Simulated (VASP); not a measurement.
# A VASP study of VO2 (PBEsol + U): structure first, properties next

What structure does VO2 take at this level, and what are its properties? The steps: magnetic order: ferromagnetic, magnetic order: antiferromagnetic within the cell, magnetic order: antiferromagnetic, q = (0, 0, 1/2), magnetic order: antiferromagnetic, q = (1/2, 1/2, 1/2), magnetic order: antiferromagnetic, q = (1/2, 1/2, 0), the orders side by side, first try, full relaxation (PBEsol + U), second relaxation, single point with fields (PBEsol + U), band structure (PBEsol + U), total and projected DOS (PBEsol + U), independent-particle dielectric function (PBEsol + U), volume scan with PBEsol + U and fit for PBEsol + U. The start is a cell from a database of measured crystal structures.

Calculated with VASP 6.6.1; PBEsol, DFT+U (V d 5 eV), spin-polarised from a ferromagnetic start; plane waves and PAW (V_sv, O), in the first sound run; inputs show where later runs differ.

The database entry behind the starting cell differs from later determinations by our own check (a about 0.6 % short), so it need not match the best structure at ambient conditions.

### Step 1. Starting point

Symmetry: P4_2/mnm, No. 136, tetragonal system. Conventional cell: a = 4.530 Å, b = 4.530 Å, c = 2.869 Å, α = 90.00°, β = 90.00°, γ = 90.00°. Nearest to V lie 6 O at 1.90 to 1.95 Å. Nearest to O lie 3 V at 1.90 to 1.95 Å. Farther neighbours and most contacts between anions are not listed.

### Step 2. Magnetic order: ferromagnetic

The properties of a magnet depend on its order, so a few collinear patterns are compared first on the cell as listed, beginning with all moments parallel. PBEsol restores the gradient expansion of exchange and is tuned for the cells of solids. A Hubbard U penalises fractional filling of the localised shell, which semilocal functionals favour.

INCAR reads:

```
SYSTEM = VO2
PREC = Accurate
ENCUT = 520
EDIFF = 1E-06
NELM = 100
ISMEAR = 0
SIGMA = 0.05
LREAL = .FALSE.
ALGO = Normal
GGA = PS
NBANDS = 37
ISPIN = 2
MAGMOM = 2 2 0 0 0 0
LDAU = .TRUE.
LDAUTYPE = 2
LDAUL = 2 -1
LDAUU = 5 0
LDAUJ = 0 0
LDAUPRINT = 1
LASPH = .TRUE.
LMAXMIX = 4
LORBIT = 11
LWAVE = .FALSE.
LCHARG = .FALSE.
KPAR = 8
ISIF = 2
```

POSCAR reads:

```
VO2
1.0
    4.5300000000      0.0000000000      0.0000000000
    0.0000000000      4.5300000000      0.0000000000
    0.0000000000      0.0000000000      2.8690000000
V O
2 4
Direct
    0.0000000000      0.0000000000      0.0000000000
    0.5000000000      0.5000000000      0.5000000000
    0.3050000000      0.3050000000      0.0000000000
    0.1950000000      0.8050000000      0.5000000000
    0.6950000000      0.6950000000      0.0000000000
    0.8050000000      0.1950000000      0.5000000000
```

KPOINTS reads:

```
Automatic mesh
0
Gamma
5 5 8
0 0 0
```

Potentials, in the order of the species: V_sv and O (PBE family, release 64).

The run is started by

```bash
> mpirun -np 8 vasp_std
```

Output:

```text
[banner, memory and clock lines left out]
running    8 mpi-ranks, on    1 nodes
 distrk:  each k-point on    1 cores,    8 groups
 distr:  one band on    1 cores,    1 groups

 POSCAR found type information on POSCAR V O
 POSCAR found :  2 types and       6 ions
|                                                                             |
|           W    W    AA    RRRRR   N    N  II  N    N   GGGG   !!!           |
|           W    W   A  A   R    R  NN   N  II  NN   N  G    G  !!!           |
|           W    W  A    A  R    R  N N  N  II  N N  N  G       !!!           |
|           W WW W  AAAAAA  RRRRR   N  N N  II  N  N N  G  GGG   !            |
|           WW  WW  A    A  R   R   N   NN  II  N   NN  G    G                |
|           W    W  A    A  R    R  N    N  II  N    N   GGGG   !!!           |
|                                                                             |
|     For optimal performance we recommend to set                             |
|       NCORE = 2 up to number-of-cores-per-socket                            |
|     NCORE specifies how many cores store one orbital (NPAR=cpu/NCORE).      |
|     This setting can greatly improve the performance of VASP for DFT.       |
|     The default, NCORE=1 might be grossly inefficient on modern             |
|     multi-core architectures or massively parallel machines. Do your        |
|     Unfortunately you need to use the default for GW and RPA                |
|     calculations (for HF NCORE is supported but not extensively tested      |
|     yet).                                                                   |
|                                                                             |

|                                                                             |
|               ----> ADVICE to this user running VASP <----                  |
|                                                                             |
|     You enforced a specific xc type in the INCAR file but a different       |
|     [... a line on the potential file left out ...]
|     I HOPE YOU KNOW WHAT YOU ARE DOING!                                     |
|                                                                             |

 LDA part: xc-table for (Slater+PW92), standard interpolation
 POSCAR, INCAR and KPOINTS ok, starting setup
 FFT: planning ... GRIDC
 FFT: planning ... GRID_SOFT
 FFT: planning ... GRID
 WAVECAR not read
 entering main loop
       N       E                     dE             d eps       ncg     rms          rms(c)
DAV:   1     0.629211307250E+03    0.62921E+03   -0.27373E+04  4464   0.149E+03
DAV:   2    -0.124797526661E+02   -0.64169E+03   -0.60238E+03  4738   0.469E+02
DAV:   3    -0.613149614543E+02   -0.48835E+02   -0.48160E+02  4937   0.140E+02
DAV:   4    -0.620117811090E+02   -0.69682E+00   -0.69536E+00  5061   0.177E+01
DAV:   5    -0.620183396268E+02   -0.65585E-02   -0.65572E-02  4963   0.179E+00    0.488E+01
DAV:   6    -0.471039078200E+02    0.14914E+02   -0.61485E+01  5235   0.755E+01    0.198E+01
DAV:   7    -0.463707757301E+02    0.73313E+00   -0.18102E+01  4607   0.471E+01    0.196E+01
DAV:   8    -0.460945618402E+02    0.27621E+00   -0.44218E+00  4861   0.142E+01    0.776E+00
DAV:   9    -0.461554729166E+02   -0.60911E-01   -0.48356E-01  5015   0.753E+00    0.220E+00
DAV:  10    -0.462268571264E+02   -0.71384E-01   -0.12994E-01  4850   0.330E+00    0.143E+00
DAV:  11    -0.462456163925E+02   -0.18759E-01   -0.14391E-02  4986   0.127E+00    0.428E-01
DAV:  12    -0.462477985304E+02   -0.21821E-02   -0.27996E-03  4861   0.397E-01    0.221E-01
DAV:  13    -0.462479688292E+02   -0.17030E-03   -0.59523E-04  5026   0.244E-01    0.862E-02
DAV:  14    -0.462480290407E+02   -0.60212E-04   -0.10053E-04  4792   0.892E-02    0.512E-02
DAV:  15    -0.462480357044E+02   -0.66637E-05   -0.60189E-05  4785   0.649E-02    0.238E-02
DAV:  16    -0.462480383474E+02   -0.26430E-05   -0.30310E-06  4287   0.165E-02    0.116E-02
DAV:  17    -0.462480390725E+02   -0.72509E-06   -0.12034E-06  2945   0.986E-03
   1 F= -.46248039E+02 E0= -.46248039E+02  d E =-.137868E-29  mag=     2.0000
```

Wall time 27 s (8 MPI ranks of AMD EPYC 7R43, shared host); peak memory 2 GiB; 3.4 min of CPU time.

Lines that name or quote the potential files are left out of all logs, and their timing lines are given in words.

OUTCAR, selected parts (step 2):

```text
ion  position               nearest neighbor table
   1  0.000  0.000  0.000-   4 1.90   6 1.90   4 1.90   6 1.90   5 1.95   3 1.95
   2  0.500  0.500  0.500-   3 1.90   5 1.90   3 1.90   5 1.90   4 1.95   6 1.95
   3  0.305  0.305  0.000-   2 1.90   2 1.90   1 1.95
   4  0.195  0.805  0.500-   1 1.90   1 1.90   2 1.95
   5  0.695  0.695  0.000-   2 1.90   2 1.90   1 1.95
   6  0.805  0.195  0.500-   1 1.90   1 1.90   2 1.95

  LATTYP: Found a simple tetragonal cell.
 ALAT       =     4.5300000000
 C/A-ratio  =     0.6333333333

 Subroutine GETGRP returns: Found 16 space group operations
 (whereof  8 operations were pure point group operations)

The static configuration has the point symmetry D_2h.
 The point group associated with its full space group is D_4h.

 Found     30 irreducible k-points:

   k-points           NKPTS =     30   k-points in BZ     NKDIM =     30   number of bands    NBANDS=     37

   dimension x,y,z NGX =    36 NGY =   36 NGZ =   24
   dimension x,y,z NGXF=    72 NGYF=   72 NGZF=   48

   ENCUT  =  520.0 eV  38.22 Ry    6.18 a.u.   8.42  8.42  5.33*2*pi/ulx,y,z

   NELECT =      50.0000    total number of electrons

 k-points in reciprocal lattice and weights: Automatic mesh
   0.00000000  0.00000000  0.00000000       0.005
   0.20000000  0.00000000  0.00000000       0.020
   0.40000000  0.00000000  0.00000000       0.020
   0.20000000  0.20000000  0.00000000       0.020
   0.40000000  0.20000000  0.00000000       0.040
   0.40000000  0.40000000  0.00000000       0.020
   0.00000000  0.00000000  0.12500000       0.010
   0.20000000  0.00000000  0.12500000       0.040
   0.40000000  0.00000000  0.12500000       0.040
[...]
0.40000000  0.20000000  0.50000000       0.040
   0.40000000  0.40000000  0.50000000       0.020

atom =   1  type =  1  l = 2

 onsite density matrix

spin component  1

  0.5205  0.0000  0.2522  0.0000 -0.0000
  0.0000  0.2370  0.0000 -0.0963  0.0000
  0.2522  0.0000  0.7898  0.0000  0.0000
  0.0000 -0.0963  0.0000  0.2370  0.0000
 -0.0000  0.0000  0.0000  0.0000  0.1418

spin component  2

  0.2212  0.0000 -0.0998  0.0000 -0.0000
  0.0000  0.2079  0.0000 -0.0991  0.0000
 -0.0998  0.0000  0.1342  0.0000  0.0000
  0.0000 -0.0991  0.0000  0.2079  0.0000
 -0.0000  0.0000  0.0000  0.0000  0.1067

 occupancies and eigenvectors

  o =  0.0689  v =  0.0000  0.0000  0.0000  0.0000  0.0000 -0.5479  0.0000 -0.8366  0.0000  0.0000      0.0000  0.0000  0.0000  0.0000  0.0000  0.0000  0.0000  0.0000  0.0000  0.0000
  o =  0.1067  v =  0.0000  0.0000  0.0000  0.0000  0.0000 -0.0000 -0.0000 -0.0000  0.0000 -1.0000      0.0000  0.0000  0.0000  0.0000  0.0000  0.0000  0.0000  0.0000  0.0000  0.0000
  o =  0.1088  v =  0.0000  0.0000  0.0000  0.0000  0.0000  0.0000 -0.7071  0.0000 -0.7071  0.0000      0.0000  0.0000  0.0000  0.0000  0.0000  0.0000  0.0000  0.0000  0.0000  0.0000
  o =  0.1407  v =  0.0000 -0.7071  0.0000 -0.7071  0.0000  0.0000  0.0000  0.0000  0.0000  0.0000      0.0000  0.0000  0.0000  0.0000  0.0000  0.0000  0.0000  0.0000  0.0000  0.0000
  o =  0.1418  v =  0.0000  0.0000 -0.0000  0.0000  1.0000  0.0000  0.0000  0.0000  0.0000  0.0000      0.0000  0.0000  0.0000  0.0000  0.0000  0.0000  0.0000  0.0000  0.0000  0.0000
  o =  0.2865  v =  0.0000  0.0000  0.0000  0.0000  0.0000 -0.8366  0.0000  0.5479  0.0000  0.0000      0.0000  0.0000  0.0000  0.0000  0.0000  0.0000  0.0000  0.0000  0.0000  0.0000
  o =  0.3070  v =  0.0000  0.0000  0.0000  0.0000  0.0000  0.0000 -0.7071  0.0000  0.7071  0.0000      0.0000  0.0000  0.0000  0.0000  0.0000  0.0000  0.0000  0.0000  0.0000  0.0000
  o =  0.3333  v =  0.0000 -0.7071  0.0000  0.7071  0.0000  0.0000  0.0000  0.0000  0.0000  0.0000      0.0000  0.0000  0.0000  0.0000  0.0000  0.0000  0.0000  0.0000  0.0000  0.0000
  o =  0.3692  v = -0.8576  0.0000  0.5143  0.0000  0.0000  0.0000  0.0000  0.0000  0.0000  0.0000      0.0000  0.0000  0.0000  0.0000  0.0000  0.0000  0.0000  0.0000  0.0000  0.0000
  o =  0.9411  v = -0.5143 -0.0000 -0.8576  0.0000 -0.0000  0.0000  0.0000  0.0000  0.0000  0.0000      0.0000  0.0000  0.0000  0.0000  0.0000  0.0000  0.0000  0.0000  0.0000  0.0000

atom =   2  type =  1  l = 2

 onsite density matrix

spin component  1

  0.5205  0.0000 -0.2522  0.0000  0.0000
  0.0000  0.2370  0.0000  0.0963  0.0000
 -0.2522  0.0000  0.7898  0.0000 -0.0000
  0.0000  0.0963  0.0000  0.2370  0.0000
  0.0000  0.0000 -0.0000  0.0000  0.1418

spin component  2

  0.2212  0.0000  0.0998  0.0000  0.0000
  0.0000  0.2079  0.0000  0.0991  0.0000
  0.0998  0.0000  0.1342  0.0000 -0.0000
  0.0000  0.0991  0.0000  0.2079  0.0000
  0.0000  0.0000 -0.0000  0.0000  0.1067

 occupancies and eigenvectors

  o =  0.0689  v =  0.0000  0.0000  0.0000  0.0000  0.0000 -0.5479 -0.0000  0.8366  0.0000  0.0000      0.0000  0.0000  0.0000  0.0000  0.0000  0.0000  0.0000  0.0000  0.0000  0.0000
  o =  0.1067  v =  0.0000  0.0000  0.0000  0.0000  0.0000 -0.0000  0.0000  0.0000  0.0000 -1.0000      0.0000  0.0000  0.0000  0.0000  0.0000  0.0000  0.0000  0.0000  0.0000  0.0000
  o =  0.1088  v =  0.0000  0.0000  0.0000  0.0000  0.0000  0.0000  0.7071  0.0000 -0.7071  0.0000      0.0000  0.0000  0.0000  0.0000  0.0000  0.0000  0.0000  0.0000  0.0000  0.0000
  o =  0.1407  v =  0.0000  0.7071  0.0000 -0.7071  0.0000  0.0000  0.0000  0.0000  0.0000  0.0000      0.0000  0.0000  0.0000  0.0000  0.0000  0.0000  0.0000  0.0000  0.0000  0.0000
  o =  0.1418  v =  0.0000 -0.0000  0.0000  0.0000  1.0000  0.0000  0.0000  0.0000  0.0000  0.0000      0.0000  0.0000  0.0000  0.0000  0.0000  0.0000  0.0000  0.0000  0.0000  0.0000
  o =  0.2865  v =  0.0000  0.0000  0.0000  0.0000  0.0000 -0.8366 -0.0000 -0.5479  0.0000  0.0000      0.0000  0.0000  0.0000  0.0000  0.0000  0.0000  0.0000  0.0000  0.0000  0.0000
  o =  0.3070  v =  0.0000  0.0000  0.0000  0.0000  0.0000  0.0000  0.7071  0.0000  0.7071  0.0000      0.0000  0.0000  0.0000  0.0000  0.0000  0.0000  0.0000  0.0000  0.0000  0.0000
  o =  0.3333  v =  0.0000  0.7071  0.0000  0.7071  0.0000  0.0000  0.0000  0.0000  0.0000  0.0000      0.0000  0.0000  0.0000  0.0000  0.0000  0.0000  0.0000  0.0000  0.0000  0.0000
  o =  0.3692  v = -0.8576  0.0000 -0.5143  0.0000  0.0000  0.0000  0.0000  0.0000  0.0000  0.0000      0.0000  0.0000  0.0000  0.0000  0.0000  0.0000  0.0000  0.0000  0.0000  0.0000
  o =  0.9411  v = -0.5143  0.0000  0.8576  0.0000 -0.0000  0.0000  0.0000  0.0000  0.0000  0.0000      0.0000  0.0000  0.0000  0.0000  0.0000  0.0000  0.0000  0.0000  0.0000  0.0000

 average (electrostatic) potential at core
       1 -76.0244       2 -76.0244       3 -69.0021       4 -69.0021       5 -69.0021
       6 -69.0021

 E-fermi :   5.5709

 spin component 1
 k-point     1 :       0.0000    0.0000    0.0000
  band No.  band energies     occupation
    ...
     22       3.8291      1.00000
     23       4.4010      1.00000
     24       4.6537      1.00000
     25       4.6537      1.00000
     26       5.1351      1.00000
     27       7.1185      0.00000
     28       7.1185      0.00000
     29       7.1434      0.00000
     30       7.7487      0.00000
     31       9.2256      0.00000
    ...

 k-point     2 :       0.2000    0.0000    0.0000
  band No.  band energies     occupation
    ...
     22       3.7783      1.00000
     23       4.1297      1.00000
     24       4.2353      1.00000
     25       4.6294      1.00000
     26       5.0046      1.00000
     27       7.2683      0.00000
     28       7.3412      0.00000
     29       7.4245      0.00000
     30       8.2081      0.00000
     31       9.0439      0.00000
    ...

 k-point     3 :       0.4000    0.0000    0.0000
  band No.  band energies     occupation
    ...
     22       3.6098      1.00000
     23       3.9170      1.00000
     24       4.1566      1.00000
     25       4.5862      1.00000
     26       4.6557      1.00000
     27       7.5627      0.00000
     28       7.6327      0.00000
     29       7.9743      0.00000
     30       8.5478      0.00000
     31       9.2308      0.00000
    ...

 k-point     4 :       0.2000    0.2000    0.0000
  band No.  band energies     occupation
    ...
     22       3.5684      1.00000
     23       4.0126      1.00000
     24       4.0772      1.00000
     25       4.4890      1.00000
     26       4.8795      1.00000
     27       7.1237      0.00000
     28       7.6048      0.00000
     29       7.6888      0.00000
     30       8.4176      0.00000
     31       8.9366      0.00000
    ...

 k-point     5 :       0.4000    0.2000    0.0000
  band No.  band energies     occupation
    ...
     22       3.5905      1.00000
     23       3.6798      1.00000
     24       3.9061      1.00000
     25       4.4599      1.00000
     26       4.5128      1.00000
     27       7.3050      0.00000
     28       7.6016      0.00000
     29       8.1645      0.00000
     30       8.6147      0.00000
     31       9.1109      0.00000
    ...

 k-point     6 :       0.4000    0.4000    0.0000
  band No.  band energies     occupation
    ...
     22       3.5399      1.00000
     23       3.5495      1.00000
     24       3.7216      1.00000
     25       4.0828      1.00000
     26       4.2007      1.00000
     27       7.1329      0.00000
     28       7.3107      0.00000
     29       8.4761      0.00000
     30       8.6403      0.00000
     31       9.0880      0.00000
    ...

  Total        1.6004740      1.6004740      8.7796015     -0.0000000      0.0000000      0.0000000
  in kB       43.5544211     43.5544211    238.9232609     -0.0000000      0.0000000      0.0000000
  external PRESSURE =     108.6773677 kB  Pullay stress =       0.0000000 kB

  energy-cutoff  :      520.00
  volume of cell :       58.87
      direct lattice vectors                 reciprocal lattice vectors
     4.530000000  0.000000000  0.000000000     0.220750552  0.000000000  0.000000000
     0.000000000  4.530000000  0.000000000     0.000000000  0.220750552  0.000000000
     0.000000000  0.000000000  2.869000000     0.000000000  0.000000000  0.348553503

 POSITION                                       TOTAL-FORCE (eV/Angst)
 -----------------------------------------------------------------------------------
      0.00000      0.00000      0.00000         0.000000      0.000000      0.000000
      2.26500      2.26500      1.43450         0.000000      0.000000      0.000000
      1.38165      1.38165      0.00000        -0.652188     -0.652188      0.000000
      0.88335      3.64665      1.43450         0.652188     -0.652188      0.000000
      3.14835      3.14835      0.00000         0.652188      0.652188      0.000000
      3.64665      0.88335      1.43450        -0.652188      0.652188      0.000000
 -----------------------------------------------------------------------------------
    total drift:                                0.000000      0.000000      0.000000

  FREE ENERGIE OF THE ION-ELECTRON SYSTEM (eV)
  ---------------------------------------------------
  free  energy   TOTEN  =       -46.2480390725 eV

  energy  without entropy=      -46.2480390725  energy(sigma->0) =      -46.24803907

 total charge
# of ion       s       p       d       tot
------------------------------------------
    1        2.308   6.376   2.770  11.454
    2        2.308   6.376   2.770  11.454
    3        1.565   3.509   0.000   5.074
    4        1.565   3.509   0.000   5.074
    5        1.565   3.509   0.000   5.074
    6        1.565   3.509   0.000   5.074
--------------------------------------------------
tot         10.875  26.788   5.540  43.203

 magnetization (x)
# of ion       s       p       d       tot
------------------------------------------
    1        0.015   0.014   1.046   1.074
    2        0.015   0.014   1.046   1.074
    3       -0.002  -0.044   0.000  -0.046
    4       -0.002  -0.044   0.000  -0.046
    5       -0.002  -0.044   0.000  -0.046
    6       -0.002  -0.044   0.000  -0.046
--------------------------------------------------
tot          0.020  -0.147   2.091   1.965

[... 6 further parts left out ...]
```

The gap is read on the k-mesh alone, so it is an upper bound where the band edges lie off the mesh. The PAW data sets were made with PBE, which is usual practice but a small mismatch for other functionals. At this level the cell is under a pressure of 10.9 GPa, so at these settings it is away from equilibrium.

This step gave:

- electronic steps: 17
- electrons: 50
- bands: 37
- irreducible k points: 30
- symmetry operations: 16
- free energy (TOTEN): -46.25 eV
- Fermi energy: 5.571 eV
- pressure: 10.87 GPa
- moment of the cell, from the last line of the log: 2 μB
- metallic: no
- valence top at k: 0.2, 0.2, 0.25
- conduction bottom at k: 0.4, 0.2, 0.5
- least direct gap at k: 0.2, 0.2, 0.25
- gap on the k-mesh: 1.482 eV
- least direct gap on the k-mesh: 1.694 eV

Spin moment in the PAW sphere by atom:

| atom | spin moment in the PAW sphere (μB) |
| --- | --- |
| V1 | 1.07 |
| V2 | 1.07 |
| O3 | -0.05 |
| O4 | -0.05 |
| O5 | -0.05 |
| O6 | -0.05 |

Force by atom:

| atom | x (eV/Å) | y (eV/Å) | z (eV/Å) | size |
| --- | --- | --- | --- | --- |
| V1 | 0.000 | 0.000 | 0.000 | 0.000 |
| V2 | 0.000 | 0.000 | 0.000 | 0.000 |
| O3 | -0.652 | -0.652 | 0.000 | 0.922 |
| O4 | 0.652 | -0.652 | 0.000 | 0.922 |
| O5 | 0.652 | 0.652 | 0.000 | 0.922 |
| O6 | -0.652 | 0.652 | 0.000 | 0.922 |

The run ends ferromagnetic with a largest moment of 1.07 μB, and the mesh shows a gap of 1.48 eV.

(Continued in part 2 of 14.)

[Lines on the potential files, build, host, timing and source positions are cut from VASP's logs without a mark.]

[Logs are printed without paths, hosts, clocks, repeated set-up lines and the standing remarks that a program may print on its own settings, such as how far it seeks lower states.]

[Hosts, paths, dates, database ids (printed as entryN), source tags and the programs' standing remarks are cut or masked in the printed files.]

[A measured line is paired with the nearest computed mode of its activity, which favours agreement.]

[In band tables of VASP the shares of atoms and orbitals are scaled to a sum of 1 inside the atoms' spheres.]
